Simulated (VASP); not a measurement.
# BaNi2P2 (I4/mmm) in VASP: single point with PBEsol

Aim: the single point of BaNi2P2 with PBEsol.

Everything below comes from runs of VASP 6.6.1. Logs are shortened: lines on timing, memory, paths and dates and some standing lists are left out, and cuts for length are marked.

**1. The cell of the first run**

The structure is tetragonal, space group I4/mmm (No. 139). The conventional cell has a = 3.971 Å, b = 3.971 Å, c = 12.315 Å, α = 90.00°, β = 90.00°, γ = 90.00°. Within 4.5 Å of Ba (site symmetry 4/mmm) lie 10 P at 3.45 to 4.15 Å and 8 Ni at 3.66 Å and 4 Ba at 3.97 Å. Within 3.0 Å of Ni (site symmetry -4m2) lie 4 P at 2.26 Å and 4 Ni at 2.81 Å. Within 3.0 Å of P (site symmetry 4mm) lie 4 Ni at 2.26 Å.

**2. Single point, PBEsol (19.42 Å³/atom)**

Contents of INCAR:

```
PREC = Accurate ; ENCUT = 520
EDIFF = 1E-6 ; ISMEAR = 0
SIGMA = 0.1 ; LREAL = False
LASPH = True ; NELM = 80
ALGO = Normal ; ISIF = 2
LWAVE = False ; LCHARG = False
GGA = PS ; NBANDS = 28
```

Contents of KPOINTS:

```
regular mesh
0
Gamma
  12 12 12
```

Contents of POSCAR:

```
BaNi2P2
1.0
   -1.9853381792      1.9853381792      6.1573656167
    1.9853381792     -1.9853381792      6.1573656167
    1.9853381792      1.9853381792     -6.1573656167
Ba Ni P
1 2 2
Direct
    0.0000000000      0.0000000000      0.0000000000
    0.7500000000      0.2500000000      0.5000000000
    0.2500000000      0.7500000000      0.5000000000
    0.6631476039      0.6631476039      0.0000000000
    0.3368523961      0.3368523961      0.0000000000
```

Potentials or basis: VASP PAW PBE potentials, release 64 (Ba_sv, Ni, P).

Started as:

```console
$ cat potpaw_PBE.64/Ba_sv/POTCAR potpaw_PBE.64/Ni/POTCAR potpaw_PBE.64/P/POTCAR > POTCAR
$ mpirun -np 1 vasp_std > vasp.out
```

OUTCAR:

```text
PREC = Accurate
   ENCUT = 520
   EDIFF = 1E-6
   ISMEAR = 0
   LREAL = False
   LASPH = True
   NELM = 80
   ISIF = 2
   GGA = PS

 ion  position               nearest neighbor table
   1  0.000  0.000  0.000-   4 3.45   4 3.45   4 3.45   5 3.45   4 3.45   5 3.45   5 3.45   5 3.45
                             2 3.66   3 3.66   2 3.66   3 3.66   2 3.66   2 3.66   3 3.66   3 3.66
   2  0.750  0.250  0.500-   5 2.26   4 2.26   5 2.26   4 2.26   3 2.81   3 2.81   3 2.81   3 2.81
                             1 3.66   1 3.66   1 3.66   1 3.66
   3  0.250  0.750  0.500-   5 2.26   4 2.26   5 2.26   4 2.26   2 2.81   2 2.81   2 2.81   2 2.81
                             1 3.66   1 3.66   1 3.66   1 3.66
   4  0.663  0.663  0.000-   3 2.26   2 2.26   2 2.26   3 2.26   1 3.45   1 3.45   1 3.45   1 3.45

   5  0.337  0.337  0.000-   2 2.26   3 2.26   3 2.26   2 2.26   1 3.45   1 3.45   1 3.45   1 3.45

  LATTYP: Found a body centered tetragonal cell.
 ALAT       =     3.9706763584
 C/A-ratio  =     3.1014190334

  Lattice vectors:

 A1 = (  -1.9853381792,   1.9853381792,   6.1573656167)
 A2 = (   1.9853381792,  -1.9853381792,   6.1573656167)
 A3 = (   1.9853381792,   1.9853381792,  -6.1573656167)

Analysis of symmetry for initial positions (statically):
=====================================================================
 Subroutine PRICEL returns:
 Original cell was already a primitive cell.

 Routine SETGRP: Setting up the symmetry group for a
 body centered tetragonal supercell.

 Subroutine GETGRP returns: Found 16 space group operations
 (whereof 16 operations were pure point group operations)
 out of a pool of 16 trial point group operations.

The static configuration has the point symmetry D_4h.

Analysis of symmetry for dynamics (positions and initial velocities):
=====================================================================
 Subroutine PRICEL returns:
 Original cell was already a primitive cell.

 Routine SETGRP: Setting up the symmetry group for a
 body centered tetragonal supercell.

 Subroutine GETGRP returns: Found 16 space group operations
 (whereof 16 operations were pure point group operations)
 out of a pool of 16 trial point group operations.

The dynamic configuration has the point symmetry D_4h.

 Subroutine INISYM returns: Found 16 space group operations
 (whereof 16 operations are pure point group operations),
 and found     1 'primitive' translations

----------------------------------------------------------------------------------------

                                     Primitive cell

  volume of cell :      97.0787

  direct lattice vectors                    reciprocal lattice vectors
[... 99 lines left out ...]
   ISIF   =      2    stress and relaxation
   ISYM   =      2    0-nonsym 1-usesym 2-fastsym
   POTIM  = 0.5000    time-step for ionic-motion
   TEBEG  =    0.0;   TEEND  =   0.0 temperature during run
   PSTRESS=    0.0 pullay stress
   NELECT =      40.0000    total number of electrons
   NUPDOWN=      -1.0000    fix difference up-down
   EMIN   =  10.00;   EMAX   =-10.00  energy-range for DOS
   EFERMI =   0.00;   METHOD = LEGACY
   ISMEAR =     0;   SIGMA  =   0.10  broadening in eV -4-tet -1-fermi 0-gaus
   EFERMI_NEDOS =   21; number of points for ismear=-14 and -15
   IALGO  =     38    algorithm
   IMIX   =      4    mixing-type and parameters
     AMIX     =   0.40;   BMIX     =  1.00
     AMIX_MAG =   1.60;   BMIX_MAG =  1.00
  volume/ion in A,a.u.               =      19.42       131.02
  Fermi-wavevector in a.u.,A,eV,Ry     =   1.218204  2.302073 20.191347  1.484022
  Thomas-Fermi vector in A             =   2.353499
   LORBIT       =      0    0 simple, 1 ext, 2 COOP (PROOUT), +10 PAW based schemes
   GGA     = PS    functional components
   LHFCALC =     F    Hartree Fock is set to
   AEXX    =    0.0000 exact exchange contribution
   IVDW    =     0    specifies the selected vdW correction
   LEPSILON=     F    determine dielectric tensor
   LRPA    =     F    only Hartree local field effects (RPA)
 non-spin polarized calculation
 Gauss-broadening in eV      SIGMA  =   0.10
  energy-cutoff  :      520.00
  volume of cell :       97.08
 maximum number of plane-waves:      2667
   NGX = 25   NGY = 25   NGZ = 25

 number of electron      39.9999993 magnetization

 Free energy of the ion-electron system (eV)
  ---------------------------------------------------
  ext. energy  EPLUGINS =         0.00000000
  ---------------------------------------------------
  free energy    TOTEN  =       -29.96440332 eV

  energy without entropy =      -29.94467236  energy(sigma->0) =      -29.95453784

 E-fermi :   5.8953     XC(G=0): -10.5284

 val. band max:        5.8857990494   @ k =  -0.1667   0.3333   0.1667
 cond. band min:       5.8977167849   @ k =   0.2500   0.0833   0.0000
 fundamental gap:      0.0119177355
 Fermi energy:         5.8953008181

 k-point     1 :       0.0000    0.0000    0.0000
  band No.  band energies     occupation
      1     -22.1183      2.00000
      2      -7.5216      2.00000
      3      -7.0531      2.00000
      4      -7.0531      2.00000
      5      -6.3787      2.00000
      6      -4.0580      2.00000
[... 733 lines left out ...]
     27      10.6046      0.00000
     28      11.4181      0.00000

 [... further k-points ...]

------------------------ aborting loop because EDIFF is reached ----------------------------------------

  FORCE on cell =-STRESS in cart. coord.  units (eV):
  Direction    XX          YY          ZZ          XY          YZ          ZX
  --------------------------------------------------------------------------------------
  -------------------------------------------------------------------------------------
  Total       -3.4386005     -3.4386005     -3.6396170      0.0000000      0.0000000      0.0000000
  in kB      -56.7503291    -56.7503291    -60.0678861      0.0000000      0.0000000      0.0000000
  external PRESSURE =     -57.8561814 kB  Pullay stress =       0.0000000 kB

 VOLUME and BASIS-vectors are now :
 -----------------------------------------------------------------------------
  energy-cutoff  :      520.00
  volume of cell :       97.08
      direct lattice vectors                 reciprocal lattice vectors
    -1.985338179  1.985338179  6.157365617     0.000000000  0.251846262  0.081203559
     1.985338179 -1.985338179  6.157365617     0.251846262  0.000000000  0.081203559
     1.985338179  1.985338179 -6.157365617     0.251846262  0.251846262  0.000000000

 POSITION                                       TOTAL-FORCE (eV/Angst)
 -----------------------------------------------------------------------------------
      0.00000      0.00000      0.00000         0.000000      0.000000     -0.000000
      0.00000      1.98534      3.07868         0.000000      0.000000     -0.000000
      1.98534      0.00000      3.07868         0.000000      0.000000     -0.000000
      0.00000      0.00000      8.16648        -0.000000     -0.000000      0.028151
      0.00000      0.00000      4.14825         0.000000      0.000000     -0.028151
 -----------------------------------------------------------------------------------
    total drift:                               -0.000000      0.000000      0.000000

  FREE ENERGIE OF THE ION-ELECTRON SYSTEM (eV)
  ---------------------------------------------------
  free  energy   TOTEN  =       -29.9644033203 eV

  energy  without entropy=      -29.9446723603  energy(sigma->0) =      -29.95453784
```

Run time: 18 min. Hardware: 1 thread of Intel Xeon Platinum 8259CL at 2.50GHz (Skylake/Cascade Lake), shared host; peak memory 0.66 GiB.

Results:

```yaml
Free_energy: -29.9644 eV
Pressure: -5.8 GPa
Largest_force: 0.028 eV/Å
Band_gap_on_the_k_mesh: zero (bands 20 and 21 overlap by 1.44 eV)
```

Forces on the atoms (eV/Å):
```
Ba   0.000  0.000  0.000
Ni   0.000  0.000  0.000
Ni   0.000  0.000  0.000
P    0.000  0.000  0.028
P    0.000  0.000 -0.028
```

Caveat: the cell stands under tension; the PAW data sets were made with another functional, which shifts forces and pressure a little; spin-orbit coupling is left out, which moves the levels of the heavy elements.
